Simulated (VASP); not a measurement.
# NaGa3 (Pm-3m) in VASP: notebook

Runs on NaGa3. Level: PBEsol. Tasks: single point.

Program: VASP 6.6.1. These are calculated values, not measurements. Logs are shortened: lines on timing, memory, paths and dates and some standing lists are left out, and cuts for length are marked.

## Step 1: The cell of the first run

Symmetry: Pm-3m, No. 221, cubic system. Conventional cell: a = 4.275 Å, b = 4.275 Å, c = 4.275 Å, α = 90.00°, β = 90.00°, γ = 90.00°. Within 4.0 Å of Na (site symmetry m-3m) lie 12 Ga at 3.02 Å. Ga (site symmetry 4/mmm) has 4 Na at 3.02 Å and 8 Ga at 3.02 Å within 4.0 Å.

## Step 2: Single point, PBEsol

File INCAR:

```
SYSTEM = NaGa3
PREC = Accurate
ENCUT = 520
EDIFF = 1E-6
ISMEAR = 0
SIGMA = 0.1
LREAL = .False.
LASPH = .True.
NELM = 60
ALGO = Fast
ISIF = 2
LWAVE = .False.
LCHARG = .False.
GGA = PS
NBANDS = 31
```

File KPOINTS:

```
regular mesh
0
Gamma
  10 10 10
  0 0 0
```

File POSCAR:

```
NaGa3
1.0
    4.2753430000      0.0000000000      0.0000000000
    0.0000000000      4.2753430000      0.0000000000
    0.0000000000      0.0000000000      4.2753430000
Na Ga
1 3
Direct
    0.0000000000      0.0000000000      0.0000000000
    0.0000000000      0.5000000000      0.5000000000
    0.5000000000      0.0000000000      0.5000000000
    0.5000000000      0.5000000000      0.0000000000
```

Potentials or basis: VASP PAW PBE potentials, release 64 (Na_pv, Ga_d).

Command:

```console
cat potpaw_PBE.64/Na_pv/POTCAR potpaw_PBE.64/Ga_d/POTCAR > POTCAR
mpirun -np 1 vasp_std > vasp.out
```

OUTCAR:

```text
SYSTEM = NaGa3
   PREC = Accurate
   ENCUT = 520
   EDIFF = 1E-6
   ISMEAR = 0
   LREAL = .False.
   LASPH = .True.
   NELM = 60
   ISIF = 2
   GGA = PS

 ion  position               nearest neighbor table
   1  0.000  0.000  0.000-
   2  0.000  0.500  0.500-
   3  0.500  0.000  0.500-
   4  0.500  0.500  0.000-

  LATTYP: Found a simple cubic cell.
 ALAT       =     4.2753430000

  Lattice vectors:

 A1 = (   4.2753430000,   0.0000000000,   0.0000000000)
 A2 = (   0.0000000000,   4.2753430000,   0.0000000000)
 A3 = (   0.0000000000,   0.0000000000,   4.2753430000)

Analysis of symmetry for initial positions (statically):
=====================================================================
 Subroutine PRICEL returns:
 Original cell was already a primitive cell.

 Routine SETGRP: Setting up the symmetry group for a
 simple cubic supercell.

 Subroutine GETGRP returns: Found 48 space group operations
 (whereof 48 operations were pure point group operations)
 out of a pool of 48 trial point group operations.

The static configuration has the point symmetry O_h .

Analysis of symmetry for dynamics (positions and initial velocities):
=====================================================================
 Subroutine PRICEL returns:
 Original cell was already a primitive cell.

 Routine SETGRP: Setting up the symmetry group for a
 simple cubic supercell.

 Subroutine GETGRP returns: Found 48 space group operations
 (whereof 48 operations were pure point group operations)
 out of a pool of 48 trial point group operations.

The dynamic configuration has the point symmetry O_h .

 Subroutine INISYM returns: Found 48 space group operations
 (whereof 48 operations are pure point group operations),
 and found     1 'primitive' translations

----------------------------------------------------------------------------------------

                                     Primitive cell

  volume of cell :      78.1471

  direct lattice vectors                    reciprocal lattice vectors
     4.275343000  0.000000000  0.000000000     0.233899362  0.000000000  0.000000000
     0.000000000  4.275343000  0.000000000     0.000000000  0.233899362  0.000000000
     0.000000000  0.000000000  4.275343000     0.000000000  0.000000000  0.233899362

  length of vectors
     4.275343000  4.275343000  4.275343000     0.233899362  0.233899362  0.233899362

  position of ions in fractional coordinates (direct lattice)
     0.000000000  0.000000000  0.000000000
     0.000000000  0.500000000  0.500000000
     0.500000000  0.000000000  0.500000000
     0.500000000  0.500000000  0.000000000

  ion indices of the primitive-cell ions
   primitive index   ion index
                 1           1
                 2           2
                 3           3
                 4           4

----------------------------------------------------------------------------------------

 KPOINTS: regular mesh

Automatic generation of k-mesh.
 Grid dimensions read from file:
 generate k-points for:   10   10   10

 Generating k-lattice:

  Cartesian coordinates                     Fractional coordinates (reciprocal lattice)
     0.023389936  0.000000000  0.000000000     0.100000000  0.000000000  0.000000000
     0.000000000  0.023389936  0.000000000     0.000000000  0.100000000  0.000000000
     0.000000000  0.000000000  0.023389936     0.000000000  0.000000000  0.100000000

  Length of vectors
     0.023389936  0.023389936  0.023389936

  Shift w.r.t. Gamma in fractional coordinates (k-lattice)
     0.000000000  0.000000000  0.000000000

 Subroutine IBZKPT returns following result:
 ===========================================

 Found     56 irreducible k-points:

 Following reciprocal coordinates:
            Coordinates               Weight
  0.000000  0.000000  0.000000      1.000000
  0.100000  0.000000  0.000000      6.000000
  0.200000  0.000000  0.000000      6.000000
  0.300000  0.000000  0.000000      6.000000
  0.400000  0.000000  0.000000      6.000000
  0.500000  0.000000  0.000000      3.000000
[... 16 lines left out ...]
  0.200000  0.100000  0.100000     24.000000
  0.300000  0.100000  0.100000     24.000000
 [... further k-points ...]
   k-points           NKPTS =     56   k-points in BZ     NKDIM =     56   number of bands    NBANDS=     31
   number of dos      NEDOS =    301   number of ions     NIONS =      4
   total plane-waves  NPLWV =  32768
   dimension x,y,z NGX =    32 NGY =   32 NGZ =   32
   dimension x,y,z NGXF=    64 NGYF=   64 NGZF=   64
   ions per type =               1   3
   NGX,Y,Z   is equivalent  to a cutoff of  12.44, 12.44, 12.44 a.u.
   NGXF,Y,Z  is equivalent  to a cutoff of  24.89, 24.89, 24.89 a.u.
 SYSTEM =  NaGa3
   PREC   = accura    normal or accurate (medium, high low for compatibility)
   ISTART =      0    job   : 0-new  1-cont  2-samecut
   ICHARG =      2    charge: 1-file 2-atom 10-const
   ISPIN  =      1    spin polarized calculation?
   LNONCOLLINEAR =      F non collinear calculations
   LSORBIT =      F    spin-orbit coupling
   LASPH  =      T    aspherical Exc in radial PAW
   ENCUT  =  520.0 eV  38.22 Ry    6.18 a.u.   7.95  7.95  7.95*2*pi/ulx,y,z
   NELM   =     60;   NELMIN=  2; NELMDL= -5     # of ELM steps
   EDIFF  = 0.1E-05   stopping-criterion for ELM
   LREAL  =      F    real-space projection
   EDIFFG = 0.1E-04   stopping-criterion for IOM
   NSW    =      0    number of steps for IOM
   IBRION =     -1    ionic relax: 0-MD 1-quasi-New 2-CG
   NFREE  =      0    steps in history (QN), initial steepest desc. (CG)
   ISIF   =      2    stress and relaxation
   ISYM   =      2    0-nonsym 1-usesym 2-fastsym
   POTIM  = 0.5000    time-step for ionic-motion
   TEBEG  =    0.0;   TEEND  =   0.0 temperature during run
   PSTRESS=    0.0 pullay stress
   NELECT =      46.0000    total number of electrons
   NUPDOWN=      -1.0000    fix difference up-down
   EMIN   =  10.00;   EMAX   =-10.00  energy-range for DOS
   EFERMI =   0.00;   METHOD = LEGACY
   ISMEAR =     0;   SIGMA  =   0.10  broadening in eV -4-tet -1-fermi 0-gaus
   EFERMI_NEDOS =   21; number of points for ismear=-14 and -15
   IALGO  =     68    algorithm
   IMIX   =      4    mixing-type and parameters
     AMIX     =   0.40;   BMIX     =  1.00
     AMIX_MAG =   1.60;   BMIX_MAG =  1.00
  volume/ion in A,a.u.               =      19.54       131.84
  Fermi-wavevector in a.u.,A,eV,Ry     =   1.372007  2.592718 25.611668  1.882405
  Thomas-Fermi vector in A             =   2.497653
   LORBIT       =      0    0 simple, 1 ext, 2 COOP (PROOUT), +10 PAW based schemes
   GGA     = PS    functional components
   LHFCALC =     F    Hartree Fock is set to
   AEXX    =    0.0000 exact exchange contribution
   IVDW    =     0    specifies the selected vdW correction
   LEPSILON=     F    determine dielectric tensor
   LRPA    =     F    only Hartree local field effects (RPA)
 non-spin polarized calculation
 RMM-DIIS sequential band-by-band and
 Gauss-broadening in eV      SIGMA  =   0.10
  energy-cutoff  :      520.00
  volume of cell :       78.15
 maximum number of plane-waves:      2176
 NGX is ok and might be reduce to    32
   NGX = 15   NGY = 15   NGZ = 15

 number of electron      45.9999972 magnetization

 Free energy of the ion-electron system (eV)
  ---------------------------------------------------
  ext. energy  EPLUGINS =         0.00000000
  ---------------------------------------------------
  free energy    TOTEN  =       -11.45566389 eV

  energy without entropy =      -11.44409402  energy(sigma->0) =      -11.44987896

 E-fermi :   4.2263     XC(G=0): -10.3663

 val. band max:        4.2241347689   @ k =   0.4000   0.4000   0.2000
 cond. band min:       4.2520575098   @ k =   0.5000   0.4000   0.1000
 fundamental gap:      0.0279227410
 Fermi energy:         4.2262973678

 k-point     1 :       0.0000    0.0000    0.0000
  band No.  band energies     occupation
      1     -19.5153      2.00000
      2     -19.5153      2.00000
      3     -19.5153      2.00000
      4     -10.6390      2.00000
      5     -10.6390      2.00000
      6     -10.6390      2.00000
[... 23 lines left out ...]
     30      11.6996      0.00000
     31      11.7049      0.00000

 k-point     2 :       0.1000    0.0000    0.0000
  band No.  band energies     occupation
      1     -19.5162      2.00000
      2     -19.5153      2.00000
      3     -19.5153      2.00000
      4     -10.6374      2.00000
      5     -10.6323      2.00000
      6     -10.6323      2.00000
[... 23 lines left out ...]
     30      11.2783      0.00000
     31      11.2782      0.00000

 k-point     3 :       0.2000    0.0000    0.0000
  band No.  band energies     occupation
      1     -19.5184      2.00000
      2     -19.5152      2.00000
      3     -19.5152      2.00000
      4     -10.6332      2.00000
      5     -10.6131      2.00000
      6     -10.6129      2.00000
[... 23 lines left out ...]
     30      11.0918      0.00000
     31      11.0918      0.00000

 k-point     4 :       0.3000    0.0000    0.0000
  band No.  band energies     occupation
      1     -19.5212      2.00000
      2     -19.5151      2.00000
      3     -19.5151      2.00000
      4     -10.6277      2.00000
      5     -10.5907      2.00000
      6     -10.5825      2.00000
[... 23 lines left out ...]
     30      11.1785      0.00000
     31      11.1785      0.00000

 k-point     5 :       0.4000    0.0000    0.0000
  band No.  band energies     occupation
      1     -19.5235      2.00000
      2     -19.5151      2.00000
      3     -19.5151      2.00000
      4     -10.6229      2.00000
      5     -10.5710      2.00000
      6     -10.5454      2.00000
[... 23 lines left out ...]
     30      11.3341      0.00000
     31      11.9576      0.00000
[... 542 lines left out ...]
     30      11.4275      0.00000
     31      13.2493      0.00000

 k-point    22 :       0.1000    0.1000    0.1000
  band No.  band energies     occupation
      1     -19.5163      2.00000
      2     -19.5160      2.00000
      3     -19.5160      2.00000
      4     -10.6317      2.00000
      5     -10.6228      2.00000
      6     -10.6228      2.00000
[... 23 lines left out ...]
     30      11.5022      0.00000
     31      11.5022      0.00000

 k-point    23 :       0.2000    0.1000    0.1000
  band No.  band energies     occupation
      1     -19.5183      2.00000
      2     -19.5161      2.00000
      3     -19.5159      2.00000
      4     -10.6255      2.00000
      5     -10.6112      2.00000
      6     -10.6065      2.00000
[... 23 lines left out ...]
     30      11.0096      0.00000
     31      11.3464      0.00000

 k-point    24 :       0.3000    0.1000    0.1000
  band No.  band energies     occupation
      1     -19.5210      2.00000
      2     -19.5160      2.00000
      3     -19.5158      2.00000
      4     -10.6183      2.00000
      5     -10.5915      2.00000
      6     -10.5805      2.00000
[... 23 lines left out ...]
     30      10.5524      0.00000
     31      11.3611      0.00000

 [... further k-points ...]

------------------------ aborting loop because EDIFF is reached ----------------------------------------

  FORCE on cell =-STRESS in cart. coord.  units (eV):
  Direction    XX          YY          ZZ          XY          YZ          ZX
  --------------------------------------------------------------------------------------
  -------------------------------------------------------------------------------------
  Total       -0.8905811     -0.8905811     -0.8905811     -0.0000000      0.0000000     -0.0000000
  in kB      -18.2587547    -18.2587547    -18.2587547     -0.0000000      0.0000000     -0.0000000
  external PRESSURE =     -18.2587547 kB  Pullay stress =       0.0000000 kB

 VOLUME and BASIS-vectors are now :
 -----------------------------------------------------------------------------
  energy-cutoff  :      520.00
  volume of cell :       78.15
      direct lattice vectors                 reciprocal lattice vectors
     4.275343000  0.000000000  0.000000000     0.233899362  0.000000000  0.000000000
     0.000000000  4.275343000  0.000000000     0.000000000  0.233899362  0.000000000
     0.000000000  0.000000000  4.275343000     0.000000000  0.000000000  0.233899362

 POSITION                                       TOTAL-FORCE (eV/Angst)
 -----------------------------------------------------------------------------------
      0.00000      0.00000      0.00000         0.000000      0.000000      0.000000
      0.00000      2.13767      2.13767         0.000000      0.000000      0.000000
      2.13767      0.00000      2.13767         0.000000      0.000000      0.000000
      2.13767      2.13767      0.00000         0.000000      0.000000      0.000000
 -----------------------------------------------------------------------------------
    total drift:                                0.000000     -0.000000     -0.000000

  FREE ENERGIE OF THE ION-ELECTRON SYSTEM (eV)
  ---------------------------------------------------
  free  energy   TOTEN  =       -11.4556638940 eV

  energy  without entropy=      -11.4440940227  energy(sigma->0) =      -11.44987896
```

It took 46 s on 1 thread of AMD EPYC 9R45 (Zen 5), shared host; peak memory 0.22 GiB.

Results:

```
Free energy            : -11.4557 eV
Pressure               : -1.8 GPa
Band gap on the k mesh : zero (bands 23 and 24 overlap by 4.31 eV)
```

Caveat: the PAW data sets were made with another functional, which shifts forces and pressure a little.

## Step 3: Single point, PBEsol

File INCAR:

```
  PREC = Accurate
  ENCUT = 520
  EDIFF = 1E-7
  ISMEAR = 0
  SIGMA = 0.1
  LREAL = F
  LASPH = T
  NELM = 60
  ALGO = Fast
  ISIF = 2
  LWAVE = F
  LCHARG = F
  GGA = PS
  NBANDS = 31
```

File KPOINTS:

```
regular mesh
0
Gamma
  10 10 10
```

POSCAR is that of step 2.

Potentials or basis: VASP PAW PBE potentials, release 64 (Na_pv, Ga_d).

Command:

```console
cat potpaw_PBE.64/Na_pv/POTCAR potpaw_PBE.64/Ga_d/POTCAR > POTCAR
mpirun -np 1 vasp_std > vasp.out
```

OUTCAR:

```text
PREC = Accurate
   ENCUT = 520
   EDIFF = 1E-7
   ISMEAR = 0
   LREAL = F
   LASPH = T
   NELM = 60
   ISIF = 2
   GGA = PS

 ion  position               nearest neighbor table
   1  0.000  0.000  0.000-
   2  0.000  0.500  0.500-
   3  0.500  0.000  0.500-
   4  0.500  0.500  0.000-

  LATTYP: Found a simple cubic cell.
[... 1014 lines left out ...]

  FORCE on cell =-STRESS in cart. coord.  units (eV):
  Direction    XX          YY          ZZ          XY          YZ          ZX
  --------------------------------------------------------------------------------------
  -------------------------------------------------------------------------------------
  Total       -0.8935225     -0.8935225     -0.8935225     -0.0000000      0.0000000     -0.0000000
  in kB      -18.3190604    -18.3190604    -18.3190604     -0.0000000      0.0000000     -0.0000000
  external PRESSURE =     -18.3190604 kB  Pullay stress =       0.0000000 kB

 VOLUME and BASIS-vectors are now :
 -----------------------------------------------------------------------------
  energy-cutoff  :      520.00
  volume of cell :       78.15
      direct lattice vectors                 reciprocal lattice vectors
     4.275343000  0.000000000  0.000000000     0.233899362  0.000000000  0.000000000
     0.000000000  4.275343000  0.000000000     0.000000000  0.233899362  0.000000000
     0.000000000  0.000000000  4.275343000     0.000000000  0.000000000  0.233899362

 POSITION                                       TOTAL-FORCE (eV/Angst)
 -----------------------------------------------------------------------------------
      0.00000      0.00000      0.00000         0.000000      0.000000      0.000000
      0.00000      2.13767      2.13767         0.000000      0.000000      0.000000
      2.13767      0.00000      2.13767         0.000000      0.000000      0.000000
      2.13767      2.13767      0.00000         0.000000      0.000000      0.000000
 -----------------------------------------------------------------------------------
    total drift:                                0.000000     -0.000000     -0.000000

  FREE ENERGIE OF THE ION-ELECTRON SYSTEM (eV)
  ---------------------------------------------------
  free  energy   TOTEN  =       -11.4556640166 eV

  energy  without entropy=      -11.4440941336  energy(sigma->0) =      -11.44987908
```

It took 51 s on 1 thread of AMD EPYC 9R45 (Zen 5), shared host; peak memory 0.22 GiB.

What came out:

```yaml
Free_energy: -11.4557 eV
Pressure: -1.8 GPa
Band_gap_on_the_k_mesh: zero (bands 23 and 24 overlap by 4.31 eV)
```

Levels at points of the mesh, in eV from the Fermi level:
```csv
k point,band 19,band 20,band 21,band 22,band 23,band 24,band 25,band 26,band 27,band 28
"(0.00, 0.00, 0.00)",-9.76,-2.33,-2.33,-1.41,-1.41,-1.41,3.14,5.02,5.02,5.02
"(0.50, 0.00, 0.00)",-8.24,-7.04,-1.53,-0.04,-0.04,1.63,1.68,1.68,2.69,2.99
"(0.50, 0.50, 0.00)",-6.51,-5.94,-5.94,-3.11,1.91,2.17,2.20,2.20,3.12,3.12
"(0.50, 0.50, 0.50)",-4.86,-4.86,-4.86,-3.70,-2.40,-2.40,-2.40,2.47,9.63,9.63
```

Caveat: the PAW data sets were made with another functional, which shifts forces and pressure a little.

The gap in the log of VASP goes by the Fermi energy; the results here count the filled bands.